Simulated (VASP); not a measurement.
# YSe (I4/mmm) in VASP: notebook

YSe is run at these levels: PBEsol; tasks: single point.

Everything below comes from runs of VASP 6.6.1. Logs are shortened: lines on timing, memory, paths and dates and some standing lists are left out, and cuts for length are marked.

### Step 1. The cell of the first run

The structure is tetragonal, space group I4/mmm (No. 139). Conventional cell: a = 4.564 Å, b = 4.564 Å, c = 4.563 Å, α = 90.00°, β = 90.00°, γ = 90.00°. Y (site symmetry 4/mmm) has 2 Se at 2.28 Å within 3.0 Å. Within 3.0 Å of Se (site symmetry 4/mmm) lie 2 Y at 2.28 Å.

### Step 2. Single point, PBEsol

The input, INCAR:

```
PREC = Accurate
ENCUT = 520
EDIFF = 1E-7
ISMEAR = 0
SIGMA = 0.15
LREAL = False
LASPH = True
NELM = 80
ALGO = Normal
ISIF = 2
LWAVE = False
LCHARG = False
GGA = PS
NBANDS = 16
```

The input, KPOINTS:

```
Automatic mesh
0
Gamma
  16 16 16
```

The input, POSCAR:

```
YSe
1.0
    0.0000000000      3.2272408471      2.2816592789
    3.2272408471      0.0000000000      2.2816592789
    3.2272408471      3.2272408471      0.0000000000
Y Se
1 1
Direct
    0.0000000000      0.0000000000      0.0000000000
    0.5000000000      0.5000000000      0.5000000000
```

Potentials or basis: VASP PAW PBE potentials, release 64 (Y_sv, Se).

The run is started by

```bash
> cat potpaw_PBE.64/Y_sv/POTCAR potpaw_PBE.64/Se/POTCAR > POTCAR
> mpirun -np 1 vasp_std > vasp.out
```

OUTCAR:

```text
PREC = Accurate
   ENCUT = 520
   EDIFF = 1E-7
   ISMEAR = 0
   LREAL = False
   LASPH = True
   NELM = 80
   ISIF = 2
   GGA = PS

 ion  position               nearest neighbor table
   1  0.000  0.000  0.000-   2 2.28   2 2.28   2 3.23   2 3.23   2 3.23   2 3.23
   2  0.500  0.500  0.500-   1 2.28   1 2.28   1 3.23   1 3.23   1 3.23   1 3.23

  LATTYP: Found a body centered tetragonal cell.
 ALAT       =     4.5640077750
 C/A-ratio  =     0.9998489886

  Lattice vectors:

 A1 = (   0.0000000000,  -3.2272408471,  -2.2816592789)
 A2 = (   0.0000000000,   3.2272408471,  -2.2816592789)
 A3 = (   3.2272408471,   0.0000000000,   2.2816592789)

Analysis of symmetry for initial positions (statically):
=====================================================================
 Subroutine PRICEL returns:
 Original cell was already a primitive cell.

 Routine SETGRP: Setting up the symmetry group for a
 body centered tetragonal supercell.

 Subroutine GETGRP returns: Found 16 space group operations
 (whereof 16 operations were pure point group operations)
 out of a pool of 16 trial point group operations.

The static configuration has the point symmetry D_4h.

Analysis of symmetry for dynamics (positions and initial velocities):
=====================================================================
 Subroutine PRICEL returns:
 Original cell was already a primitive cell.

 Routine SETGRP: Setting up the symmetry group for a
 body centered tetragonal supercell.

 Subroutine GETGRP returns: Found 16 space group operations
 (whereof 16 operations were pure point group operations)
 out of a pool of 16 trial point group operations.

The dynamic configuration has the point symmetry D_4h.

 Subroutine INISYM returns: Found 16 space group operations
 (whereof 16 operations are pure point group operations),
 and found     1 'primitive' translations

----------------------------------------------------------------------------------------

                                     Primitive cell

  volume of cell :      47.5273

  direct lattice vectors                    reciprocal lattice vectors
     0.000000000  3.227240847  2.281659279    -0.154931108  0.154931108  0.219138767
     3.227240847  0.000000000  2.281659279     0.154931108 -0.154931108  0.219138767
     3.227240847  3.227240847  0.000000000     0.154931108  0.154931108 -0.219138767

  length of vectors
     3.952347726  3.952347726  4.564007775     0.309885617  0.309885617  0.309885617

  position of ions in fractional coordinates (direct lattice)
     0.000000000  0.000000000  0.000000000
     0.500000000  0.500000000  0.500000000

  ion indices of the primitive-cell ions
   primitive index   ion index
                 1           1
                 2           2

----------------------------------------------------------------------------------------

 KPOINTS: Automatic mesh

Automatic generation of k-mesh.
 Grid dimensions read from file:
 generate k-points for:   16   16   16

 Generating k-lattice:

  Cartesian coordinates                     Fractional coordinates (reciprocal lattice)
    -0.009683194  0.009683194  0.013696173     0.062500000  0.000000000  0.000000000
     0.009683194 -0.009683194  0.013696173     0.000000000  0.062500000  0.000000000
     0.009683194  0.009683194 -0.013696173     0.000000000  0.000000000  0.062500000

  Length of vectors
     0.019367851  0.019367851  0.019367851

  Shift w.r.t. Gamma in fractional coordinates (k-lattice)
     0.000000000  0.000000000  0.000000000

 Subroutine IBZKPT returns following result:
 ===========================================

 Found    349 irreducible k-points:

 Following reciprocal coordinates:
            Coordinates               Weight
  0.000000  0.000000  0.000000      1.000000
  0.062500  0.000000  0.000000      8.000000
  0.125000  0.000000  0.000000      8.000000
  0.187500  0.000000  0.000000      8.000000
  0.250000  0.000000  0.000000      8.000000
  0.312500  0.000000  0.000000      8.000000
[... 16 lines left out ...]
 -0.125000  0.062500  0.000000      8.000000
 -0.062500  0.062500  0.000000      4.000000
 [... further k-points ...]
   k-points           NKPTS =    349   k-points in BZ     NKDIM =    349   number of bands    NBANDS=     16
   number of dos      NEDOS =    301   number of ions     NIONS =      2
   total plane-waves  NPLWV =  32400
   dimension x,y,z NGX =    30 NGY =   30 NGZ =   36
   dimension x,y,z NGXF=    60 NGYF=   60 NGZF=   72
   ions per type =               1   1
   NGX,Y,Z   is equivalent  to a cutoff of  12.62, 12.62, 13.11 a.u.
   NGXF,Y,Z  is equivalent  to a cutoff of  25.24, 25.24, 26.23 a.u.
 SYSTEM =  unknown system
   PREC   = accura    normal or accurate (medium, high low for compatibility)
   ISTART =      0    job   : 0-new  1-cont  2-samecut
   ICHARG =      2    charge: 1-file 2-atom 10-const
   ISPIN  =      1    spin polarized calculation?
   LNONCOLLINEAR =      F non collinear calculations
   LSORBIT =      F    spin-orbit coupling
   LASPH  =      T    aspherical Exc in radial PAW
   ENCUT  =  520.0 eV  38.22 Ry    6.18 a.u.   7.35  7.35  8.49*2*pi/ulx,y,z
   NELM   =     80;   NELMIN=  2; NELMDL= -5     # of ELM steps
   EDIFF  = 0.1E-06   stopping-criterion for ELM
   LREAL  =      F    real-space projection
   EDIFFG = 0.1E-05   stopping-criterion for IOM
   NSW    =      0    number of steps for IOM
   IBRION =     -1    ionic relax: 0-MD 1-quasi-New 2-CG
   NFREE  =      0    steps in history (QN), initial steepest desc. (CG)
   ISIF   =      2    stress and relaxation
   ISYM   =      2    0-nonsym 1-usesym 2-fastsym
   POTIM  = 0.5000    time-step for ionic-motion
   TEBEG  =    0.0;   TEEND  =   0.0 temperature during run
   PSTRESS=    0.0 pullay stress
   NELECT =      17.0000    total number of electrons
   NUPDOWN=      -1.0000    fix difference up-down
   EMIN   =  10.00;   EMAX   =-10.00  energy-range for DOS
   EFERMI =   0.00;   METHOD = LEGACY
   ISMEAR =     0;   SIGMA  =   0.15  broadening in eV -4-tet -1-fermi 0-gaus
   EFERMI_NEDOS =   21; number of points for ismear=-14 and -15
   IALGO  =     38    algorithm
   IMIX   =      4    mixing-type and parameters
     AMIX     =   0.40;   BMIX     =  1.00
     AMIX_MAG =   1.60;   BMIX_MAG =  1.00
  volume/ion in A,a.u.               =      23.76       160.37
  Fermi-wavevector in a.u.,A,eV,Ry     =   1.162099  2.196050 18.374329  1.350475
  Thomas-Fermi vector in A             =   2.298664
   LORBIT       =      0    0 simple, 1 ext, 2 COOP (PROOUT), +10 PAW based schemes
   GGA     = PS    functional components
   LHFCALC =     F    Hartree Fock is set to
   AEXX    =    0.0000 exact exchange contribution
   IVDW    =     0    specifies the selected vdW correction
   LEPSILON=     F    determine dielectric tensor
   LRPA    =     F    only Hartree local field effects (RPA)
 non-spin polarized calculation
 Gauss-broadening in eV      SIGMA  =   0.15
  energy-cutoff  :      520.00
  volume of cell :       47.53
 maximum number of plane-waves:      1293
 NGX is ok and might be reduce to    30
   NGX = 15   NGY = 15   NGZ = 17

 number of electron      16.9999999 magnetization

 Free energy of the ion-electron system (eV)
  ---------------------------------------------------
  ext. energy  EPLUGINS =         0.00000000
  ---------------------------------------------------
  free energy    TOTEN  =       -10.98319689 eV

  energy without entropy =      -10.96844029  energy(sigma->0) =      -10.97581859

 E-fermi :   5.5015     XC(G=0): -10.1356

 val. band max:        5.4995123161   @ k =   0.4375   0.0000   0.4375
 cond. band min:       5.5018559467   @ k =   0.3750   0.2500   0.1250
 fundamental gap:      0.0023436305
 Fermi energy:         5.5014723537

 k-point     1 :       0.0000    0.0000    0.0000
  band No.  band energies     occupation
      1     -37.4752      2.00000
      2     -18.1855      2.00000
      3     -17.4487      2.00000
      4     -17.4487      2.00000
      5      -9.7075      2.00000
      6       2.4390      2.00000
[... 8 lines left out ...]
     15      12.7556      0.00000
     16      15.2304      0.00000

 k-point     2 :       0.0625    0.0000    0.0000
  band No.  band energies     occupation
      1     -37.4745      2.00000
      2     -18.2003      2.00000
      3     -17.4531      2.00000
      4     -17.4513      2.00000
      5      -9.6396      2.00000
      6       2.1198      2.00000
[... 8 lines left out ...]
     15      12.8481      0.00000
     16      15.0384      0.00000

 k-point     3 :       0.1250    0.0000    0.0000
  band No.  band energies     occupation
      1     -37.4724      2.00000
      2     -18.2424      2.00000
      3     -17.4647      2.00000
      4     -17.4589      2.00000
      5      -9.4422      2.00000
      6       1.5478      2.00000
[... 8 lines left out ...]
     15      12.9554      0.00000
     16      14.8253      0.00000

 k-point     4 :       0.1875    0.0000    0.0000
  band No.  band energies     occupation
      1     -37.4694      2.00000
      2     -18.3052      2.00000
      3     -17.4801      2.00000
      4     -17.4702      2.00000
      5      -9.1338      2.00000
      6       0.9635      2.00000
[... 8 lines left out ...]
     15      13.6519      0.00000
     16      14.8863      0.00000
[... 324 lines left out ...]
 k-point    22 :      -0.1875    0.0625    0.0000
  band No.  band energies     occupation
      1     -37.4687      2.00000
      2     -18.2602      2.00000
      3     -17.4943      2.00000
      4     -17.4746      2.00000
      5      -9.3361      2.00000
      6       0.8069      2.00000
[... 8 lines left out ...]
     15      13.0605      0.00000
     16      14.6052      0.00000

 k-point    23 :      -0.1250    0.0625    0.0000
  band No.  band energies     occupation
      1     -37.4717      2.00000
      2     -18.2124      2.00000
      3     -17.4768      2.00000
      4     -17.4628      2.00000
      5      -9.5621      2.00000
      6       1.3100      2.00000
[... 8 lines left out ...]
     15      13.0568      0.00000
     16      13.9376      0.00000

 k-point    24 :      -0.0625    0.0625    0.0000
  band No.  band energies     occupation
      1     -37.4737      2.00000
      2     -18.1916      2.00000
      3     -17.4616      2.00000
      4     -17.4546      2.00000
      5      -9.6667      2.00000
      6       1.7898      2.00000
[... 8 lines left out ...]
     15      13.0321      0.00000
     16      14.2435      0.00000

 [... further k-points ...]

------------------------ aborting loop because EDIFF is reached ----------------------------------------

  FORCE on cell =-STRESS in cart. coord.  units (eV):
  Direction    XX          YY          ZZ          XY          YZ          ZX
  --------------------------------------------------------------------------------------
  -------------------------------------------------------------------------------------
  Total       -2.9802653     -2.9802653     34.8546348      0.0000000      0.0000000      0.0000000
  in kB     -100.4666600   -100.4666600   1174.9721597      0.0000000      0.0000000      0.0000000
  external PRESSURE =     324.6796132 kB  Pullay stress =       0.0000000 kB

 VOLUME and BASIS-vectors are now :
 -----------------------------------------------------------------------------
  energy-cutoff  :      520.00
  volume of cell :       47.53
      direct lattice vectors                 reciprocal lattice vectors
     0.000000000  3.227240847  2.281659279    -0.154931108  0.154931108  0.219138767
     3.227240847  0.000000000  2.281659279     0.154931108 -0.154931108  0.219138767
     3.227240847  3.227240847  0.000000000     0.154931108  0.154931108 -0.219138767

 POSITION                                       TOTAL-FORCE (eV/Angst)
 -----------------------------------------------------------------------------------
      0.00000      0.00000      0.00000         0.000000      0.000000     -0.000000
      3.22724      3.22724      2.28166         0.000000      0.000000      0.000000
 -----------------------------------------------------------------------------------
    total drift:                               -0.000000      0.000000      0.000000

  FREE ENERGIE OF THE ION-ELECTRON SYSTEM (eV)
  ---------------------------------------------------
  free  energy   TOTEN  =       -10.9831968927 eV

  energy  without entropy=      -10.9684402910  energy(sigma->0) =      -10.97581859
```

Wall time 9.6 min (1 thread of Intel Xeon 8259CL, shared host); peak memory 0.43 GiB.

What came out:

```
Free energy            : -10.9832 eV
Pressure               : 32.5 GPa
Band gap on the k mesh : zero (an odd number of electrons rules out a gap without spin polarisation)
```

Caveat: the stress differs along the axes, from -10 to 117 GPa; the PAW data sets were made with another functional, which shifts forces and pressure a little; an odd number of electrons without spin polarisation forces a metal; a magnetic or distorted state may lie lower.

### Step 3. Single point, PBEsol

The input, INCAR:

```
ALGO = Normal
EDIFF = 1E-6
ENCUT = 520
GGA = PS
ISIF = 2
ISMEAR = 0
LASPH = T
LCHARG = T
LELF = T
LREAL = F
LVHAR = T
LWAVE = F
NBANDS = 16
NELM = 60
PREC = Accurate
SIGMA = 0.15
```

The input, KPOINTS:

```
k-points
0
Gamma
  16 16 16
```

The input, POSCAR:

```
YSe
1.0
    0.0000000000      2.5614627578      3.6219083396
    2.5614627578      0.0000000000      3.6219083396
    2.5614627578      2.5614627578      0.0000000000
Y Se
1 1
Direct
    0.0000000000      0.0000000000      0.0000000000
    0.5000000000      0.5000000000      0.5000000000
```

Potentials or basis: VASP PAW PBE potentials, release 64 (Y_sv, Se).

The run is started by

```bash
> cat potpaw_PBE.64/Y_sv/POTCAR potpaw_PBE.64/Se/POTCAR > POTCAR
> mpirun -np 1 vasp_std > vasp.out
```

OUTCAR:

```text
EDIFF = 1E-6
   ENCUT = 520
   GGA = PS
   ISIF = 2
   ISMEAR = 0
   LASPH = T
   LREAL = F
   NELM = 60
   PREC = Accurate

 ion  position               nearest neighbor table
   1  0.000  0.000  0.000-   2 2.56   2 2.56   2 2.56   2 2.56
   2  0.500  0.500  0.500-   1 2.56   1 2.56   1 2.56   1 2.56

  LATTYP: Found a body centered tetragonal cell.
 ALAT       =     3.6224553716
 C/A-ratio  =     1.9996979772

  Lattice vectors:

 A1 = (  -2.5614627578,   0.0000000000,   3.6219083396)
 A2 = (   2.5614627578,   0.0000000000,   3.6219083396)
 A3 = (   0.0000000000,   2.5614627578,  -3.6219083396)

Analysis of symmetry for initial positions (statically):
=====================================================================
 Subroutine PRICEL returns:
 Original cell was already a primitive cell.

 Routine SETGRP: Setting up the symmetry group for a
 body centered tetragonal supercell.

 Subroutine GETGRP returns: Found 16 space group operations
 (whereof 16 operations were pure point group operations)
 out of a pool of 16 trial point group operations.

The static configuration has the point symmetry D_4h.

Analysis of symmetry for dynamics (positions and initial velocities):
[... 159 lines left out ...]

 E-fermi :   5.4952     XC(G=0): -10.1372

 val. band max:        5.4891693774   @ k =   0.3125   0.0000   0.1875
 cond. band min:       5.4973263008   @ k =  -0.3125   0.1875   0.4375
 fundamental gap:      0.0081569233
 Fermi energy:         5.4952435914

 k-point     1 :       0.0000    0.0000    0.0000
  band No.  band energies     occupation
      1     -37.5192      2.00000
      2     -17.6191      2.00000
      3     -17.6191      2.00000
      4     -17.6015      2.00000
      5      -9.7322      2.00000
      6       2.1571      2.00000
[... 433 lines left out ...]
      3     -17.6066      2.00000
      4     -17.5991      2.00000
      5      -9.5187      2.00000
      6       1.9675      2.00000
[... 8 lines left out ...]
     15      13.0576      0.00000
     16      14.5341      0.00000

 [... further k-points ...]

------------------------ aborting loop because EDIFF is reached ----------------------------------------

  FORCE on cell =-STRESS in cart. coord.  units (eV):
  Direction    XX          YY          ZZ          XY          YZ          ZX
  --------------------------------------------------------------------------------------
  -------------------------------------------------------------------------------------
  Total        9.7824285      9.7824285     -2.5712736      0.0000000      0.0000000     -0.0000000
  in kB      329.7719570    329.7719570    -86.6792869      0.0000000      0.0000000     -0.0000000
  external PRESSURE =     190.9548757 kB  Pullay stress =       0.0000000 kB

 VOLUME and BASIS-vectors are now :
 -----------------------------------------------------------------------------
  energy-cutoff  :      520.00
  volume of cell :       47.53
      direct lattice vectors                 reciprocal lattice vectors
     0.000000000  2.561462758  3.621908340    -0.195200964  0.195200964  0.138048772
     2.561462758  0.000000000  3.621908340     0.195200964 -0.195200964  0.138048772
     2.561462758  2.561462758  0.000000000     0.195200964  0.195200964 -0.138048772

 POSITION                                       TOTAL-FORCE (eV/Angst)
 -----------------------------------------------------------------------------------
      0.00000      0.00000      0.00000        -0.000000     -0.000000     -0.000000
      2.56146      2.56146      3.62191         0.000000      0.000000      0.000000
 -----------------------------------------------------------------------------------
    total drift:                               -0.000000      0.000000      0.000000

  FREE ENERGIE OF THE ION-ELECTRON SYSTEM (eV)
  ---------------------------------------------------
  free  energy   TOTEN  =       -12.9304460212 eV

  energy  without entropy=      -12.9190871539  energy(sigma->0) =      -12.92476659
```

It took 8.7 min on 1 thread of Intel Xeon 8259CL, shared host; peak memory 0.44 GiB.

What came out:

```
Free energy            : -12.9304 eV
Pressure               : 19.1 GPa
Band gap on the k mesh : zero (an odd number of electrons rules out a gap without spin polarisation)
```

Stress tensor (GPa, compression positive):
```
32.98  0.00  0.00
 0.00 32.98  0.00
 0.00  0.00 -8.67
```

Caveat: the stress differs along the axes, from -9 to 33 GPa; the PAW data sets were made with another functional, which shifts forces and pressure a little; an odd number of electrons without spin polarisation forces a metal; a magnetic or distorted state may lie lower.

(Part 1 of 2 ends here.)

The gap in the log of VASP goes by the Fermi energy; the results here count the filled bands.